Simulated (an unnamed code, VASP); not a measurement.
# Te2Pt (Moncheite): VASP beside the unnamed code, part 2 of 2

One calculation is typed for both programs; each brings its own data sets and cutoff. How far apart do they land?  The cell comes out of the VASP series on this material, whose earlier steps may have relaxed, scaled or displaced it; both programs get it as it stands.

VASP 6.6.1 and the unnamed code.

So far: Set-up; VASP: zone-centre phonons, PBE with D3(BJ).

### Step 3. The unnamed code: zone-centre phonons, PBE with D3(BJ)

Level of this step: the unnamed code beside VASP: Kohn-Sham DFT, plane waves, PBE with D3(BJ) (unnamed code).

The unnamed code runs on its default PAW (the set named soft_2) files.

The same cell, functional, mesh and smearing now go to the unnamed code, which takes its cutoff from its data sets.

Contents of input.yaml:

```yaml
crystal:
  lattice:
    - [4.0457316313, 0.0, 0.0]
    - [-2.0228658157, 3.5037063697, 0.0]
    - [0.0, 0.0, 5.1244101219]
  atoms:
    - { symbol: Te, position: [0.3333333333, 0.6666666667, 0.2653140221] }
    - { symbol: Te, position: [0.6666666667, 0.3333333333, 0.7346859779] }
    - { symbol: Pt, position: [0.0, 0.0, 0.0] }
hamiltonian:
  xc: pbe
  pseudopotentials: { kind: paw }
  dispersion: d3bj
kpoints:
  mp_grid: { grid: [11, 11, 8] }
scf:
  occupations: { method: methfessel_paxton, width: 0.2 }
phonons:
  method: dfpt
  qpoints: [[0, 0, 0]]
```

Run with:

```sh
$ dft run input.yaml --threads 4 --pin off --max-ram 9216MiB --backend cpu --events-out ev --progress --plain --runs-dir out
```

Numbers of over 12 decimals in the logs are rounded to 6 here.

Output:

```text
Engine: dft, x86_64-unknown-linux-gnu
Pseudopotentials: kind: paw
Pseudopotential: Te, paw, valence charge 16, recommended cutoff 420 eV (normal), Te.paw
Pseudopotential: Pt, paw, valence charge 18, recommended cutoff 420 eV (normal), Pt.paw
Functional definition: PBE
  parameter kappa = 0.804
  parameter beta = 0.066725
  exchange = pbe_x(kappa = kappa, mu = beta*pi^2/3)
  correlation = pbe_c(beta = beta)
Crystal: 3 atoms, lattice volume = 72.639 Å³
Basis set: ecut = 420 eV, 1409 PW (Γ), exchange–correlation on 60×60×72 points (8 copies of the dense FFT grid, shifted against one another)
Bands: 30, of which v1, the nominal top of the filled ones, is band 25 counted from 1 (24 counted from 0)
Symmetry: 12 space group operations
k-points: 270 of 968 (irreducible under 2 space group operations, time reversal used)
Non-local potential: Te, projectors of the file, l = 0: 2, l = 1: 2, l = 2: 2, l = 3: 2
Non-local potential: Pt, projectors of the file, l = 0: 3, l = 1: 2, l = 2: 2, l = 3: 1
PAW form: soft (Blöchl's): semilocal exchange-correlation on the pseudo side does not see the compensation charge
PAW one-centre angular grid: Te, 590 points (default); XC on 64 Gauss nodes
PAW one-centre angular grid: Pt, 590 points (default); XC on 64 Gauss nodes
Initial density: superposition of atomic densities (neutral atoms: chi_scale 0, normalization atom), corrected by the library's trained network
Initial wavefunctions: pseudopotential atomic-orbital guess
Functional: x = pbe(κ = 0.804, μ = 0.219515), c = pbe(β = 0.066725)
SCF iter   1: F=—  HF=-26485.739534 eV  |F-HF|=—  |Δ(HF+E_count)|=         —  Δρ=3.06e-3  dr2=6.75e-3  ethr=1.77e-3  ⟨swp⟩=5.8  Hψ=33055  notcnv=0
preconditioner: auto → Kerker (q_TF=auto, 2.564 Å⁻¹)  [metal: Δε(μ)=0.048 eV  Ē_g=8.973 eV  σ=0.200 eV  W_gap=0.20  n_scr=22 (ndim 8)  ℏωp=20.4 eV  f_vac=0.010  D(μ)=1.37/eV (n_scr^D=8)]
SCF iter   2: F=—  HF=-26485.738819 eV  |F-HF|=—  |Δ(HF+E_count)|=   7.15e-4  S|Δr|=    0.00e0  Δρ=1.27e-3  dr2=1.38e-3  ethr=1.35e-5  ⟨swp⟩=2.0  Hψ=13275  notcnv=0
SCF iter   3: F=—  HF=-26485.738875 eV  |F-HF|=—  |Δ(HF+E_count)|=   5.66e-5  S|Δr|=    0.00e0  Δρ=5.84e-4  dr2=4.01e-4  ethr=2.77e-6  ⟨swp⟩=2.1  Hψ=10129  notcnv=0
SCF iter   4: F=—  HF=-26485.738884 eV  |F-HF|=—  |Δ(HF+E_count)|=   8.93e-6  S|Δr|=    0.00e0  Δρ=1.02e-4  dr2=2.22e-5  ethr=8.02e-7  ⟨swp⟩=2.0  Hψ=10474  notcnv=0
SCF iter   5: F=—  HF=-26485.738882 eV  |F-HF|=—  |Δ(HF+E_count)|=   2.63e-6  S|Δr|=    0.00e0  Δρ=4.09e-5  dr2=1.89e-6  ethr=4.44e-8  ⟨swp⟩=2.0  Hψ=10471  notcnv=0
SCF iter   6: F=—  HF=-26485.738882 eV  |F-HF|=—  |Δ(HF+E_count)|=   4.07e-7  S|Δr|=    0.00e0  Δρ=1.47e-5  dr2=2.59e-7  ethr=3.79e-9  ⟨swp⟩=3.0  Hψ=14568  notcnv=0
SCF iter   7: F=—  HF=-26485.738882 eV  |F-HF|=—  |Δ(HF+E_count)|=   9.75e-8  S|Δr|=    0.00e0  Δρ=3.55e-6  dr2=1.30e-8  ethr=5.18e-10  ⟨swp⟩=2.0  Hψ=10703  notcnv=0
SCF iter   8: F=—  HF=-26485.738882 eV  |F-HF|=—  |Δ(HF+E_count)|=   1.68e-8  S|Δr|=    0.00e0  Δρ=1.30e-6  dr2=1.94e-9  ethr=2.60e-11  ⟨swp⟩=2.0  Hψ=11045  notcnv=0
SCF iter   9: F=—  HF=-26485.738882 eV  |F-HF|=—  |Δ(HF+E_count)|=   2.37e-9  S|Δr|=    0.00e0  Δρ=5.10e-7  dr2=3.06e-10  ethr=3.89e-12  ⟨swp⟩=2.2  Hψ=11796  notcnv=0
SCF iter  10: F=—  HF=-26485.738882 eV  |F-HF|=—  |Δ(HF+E_count)|=  6.91e-11  S|Δr|=    0.00e0  Δρ=2.32e-7  dr2=5.85e-11  ethr=1.00e-12  ⟨swp⟩=3.0  Hψ=14487  notcnv=0
SCF iter  11: F=-26485.738882 eV  HF=-26485.738882 eV  |F-HF|=7.28e-12  |Δ(HF+E_count)|=  1.82e-11  S|Δr|=    0.00e0  Δρ=7.71e-8  dr2=4.79e-12  ethr=1.00e-12  ⟨swp⟩=6.2  Hψ=38633  notcnv=0
SCF 1 converged in 11 iterations: F = -26485.738882 eV  dr2 = 4.79e-12
  greatest PAW one-centre occupation: 1.000 electrons in one spin orbital (limit 2), on the Pt atom at site 2 (counted from 0), in its partial waves of l = 0
DFPT response loops at Γ: preconditioner auto → Kerker (q_TF=auto, 2.564 Å⁻¹) (partly filled bands, converged f_vac=0.009); β = 1.00, the filter's whole step (`scf.mixing.beta` (0.50) is not read by the response loops under this deck's `scf.mixing.preconditioner`; to damp them name `kerker` or `kerker_dos`, under which they read `scf.mixing.beta`, and type it under 1.00, their step now; both keys bind the ground state too); Broyden in place of MSR1
SCF converged after 11 iterations
Stability not checked: this state was not tested for a lower state beside it, because cold or Methfessel-Paxton smearing, or corrected tetrahedra, fill the levels in a way that the test cannot read (fill_not_monotonic; see scf.lower_state_search)
Free energy (F): -26485.738882 eV
Harris-Foulkes:  -26485.738882 eV  (|F-HF|=7.28e-12)
Internal energy: -26485.736696 eV  (E = F + TS)
E sigma→0 (E₀):  -26485.738336 eV
Entropy (-TS):   -0.002187 eV (-0.729 meV/atom)
Fermi energy:    13.950065 eV
--- Per-component energies (eV) ---
  E_band       = -688.597903
  E_kinetic    = 1001.704550
  E_local      = -4372.653474  (includes V_loc(G=0)·N_el)
  E_nonlocal   = -421.370106
  E_hartree    = 2333.334067
  E_xc         = -512.015940
  E_vxc        = -513.412807  (∫ρ·V_xc dr)
  E_paw        = -18779.316921  (= ΣΔE_a)
  E_vpaw       = -1049.533959  (= ΣTr[D̂ρ^β])
  E_aug_tail   = -0.000162  (compensation charges beyond the density's cutoff)
  E_ewald      = -5733.725540
  E_disp       = -1.693169  (pairwise vdW)
  E_smearing   = -0.002187  (= −TS)
  E_closure    = -0.000000  (closes the sum)
  Σ components = -26485.738882   (vs F -26485.738882, Δ=0.00e0)
--- Band table (eV; the first three rows and the last of 270) ---
  k-point 0: bands = [... 21 lower, 11.2960, 13.4840, 13.4840, 14.7921, 14.7921, 15.5545, 16.5987, 18.1970, ... 1 higher]
  k-point 1: bands = [... 21 lower, 11.3159, 13.3108, 13.3108, 15.0237, 15.0237, 15.0980, 16.7267, 18.5418, ... 1 higher]
  k-point 2: bands = [... 21 lower, 11.3803, 12.9989, 12.9989, 14.1428, 15.5060, 15.5060, 17.1469, 19.1422, ... 1 higher]
  k-point 269: bands = [... 21 lower, 10.5845, 10.9336, 11.5003, 12.6293, 14.7325, 15.2755, 17.5544, 19.4438, ... 1 higher]
--- Phonons (Γ-DFPT): 4 representative perturbations + reference, on 270 of 968 k-points (Σ response iterations 12) ---
  k mesh reduced under 2 symmetry operations, with k and −k counted as one. Each operation leaves every solved perturbation unchanged. A smaller set is not used because it would not reduce the number of displacements times k-points to solve
  ASR residual: 2.000e-4 → 0.000e0 eV/Å²; symmetrization residual: 3.805e-5 eV/Å²
  pairwise dispersion correction: d3bj (s6 = 1.0, s8 = 0.7875, a1 = 0.4289, a2_bohr = 4.4407), with the weights of each atom's references fixed at the reference crystal's, and the forces and stress that the weights' published response gives there kept as a pressure on the atom's counted neighbours (hamiltonian.dispersion)
  ASR residual per site (eV/Å²): 2.00e-4 2.00e-4 1.02e-4
  Γ frequencies (cm⁻¹): 0.00 0.00 0.00 104.85 104.85 154.39 162.20 171.46 171.46
  non-analytic LO–TO correction: not included (Born effective charges unavailable; polar crystals: no LO–TO splitting at Γ)
--- Phonons (arbitrary-q DFPT): 1 explicit q-point ---
  q = [0, 0, 0] (of the zone-centre solve; hermiticity 6.31e-6, symmetrization 1.67e-6): 0.00 0.00 0.00 104.85 104.85 154.39 162.20 171.46 171.46
  sum rule: each row above includes the acoustic sum rule's correction from the zone centre's row sums; it moved no ω² by more than (0.65 cm⁻¹)²
```

Elapsed: 67 s, on 4 threads of Intel Xeon Platinum 8488C (Sapphire Rapids), shared host; peak memory 2 GiB.

The column dr2 measures how far the density is from self-consistency, as an energy; F and HF (Harris–Foulkes) agree once it is small.

### Step 4. Differences

Known differences besides the PAW data sets themselves: the data sets hold 50 valence electrons in the unnamed code (default PAW (the set named soft_2) files) and 22 in VASP; the cutoff is 420 eV in the unnamed code and 400 eV in VASP; VASP leaves aspherical gradient terms in its spheres out (LASPH is not set), the unnamed code keeps them; the unnamed code takes the dispersion share of the force constants at frozen C6 weights, VASP differentiates the full forces; VASP uses finite displacements, the unnamed code perturbation theory. Total energies have different zeros and are not compared.

Compared:

```
          quantity  unnamed  VASP  difference
mode 4 to 5 (cm⁻¹)   104.8  104.6     +0.27 %
     mode 6 (cm⁻¹)   154.4  154.1     +0.18 %
     mode 7 (cm⁻¹)   162.2  161.6     +0.36 %
mode 8 to 9 (cm⁻¹)   171.5  170.9     +0.32 %
```

### Step 5. Results

```yaml
difference_in_mode_7_zone_centre_phonons_pbe_with_d3_bj: 0.36 %
```

**Reading.** The difference in mode 7 is 0.36 % (zone-centre phonons, PBE with D3(BJ)), within the 3 % picked in this series as the mark of a large difference. How closely two codes agree says nothing of how well the functional describes the real material.

[Lines on the potential files, build, host, timing and source positions are cut from VASP's logs without a mark.]

[Logs are printed without paths, hosts, clocks, repeated set-up lines and the standing remarks that a program may print on its own settings, such as how far it seeks lower states.]

[Hosts, paths, dates, database ids (printed as entryN), source tags and the programs' standing remarks are cut or masked in the printed files.]
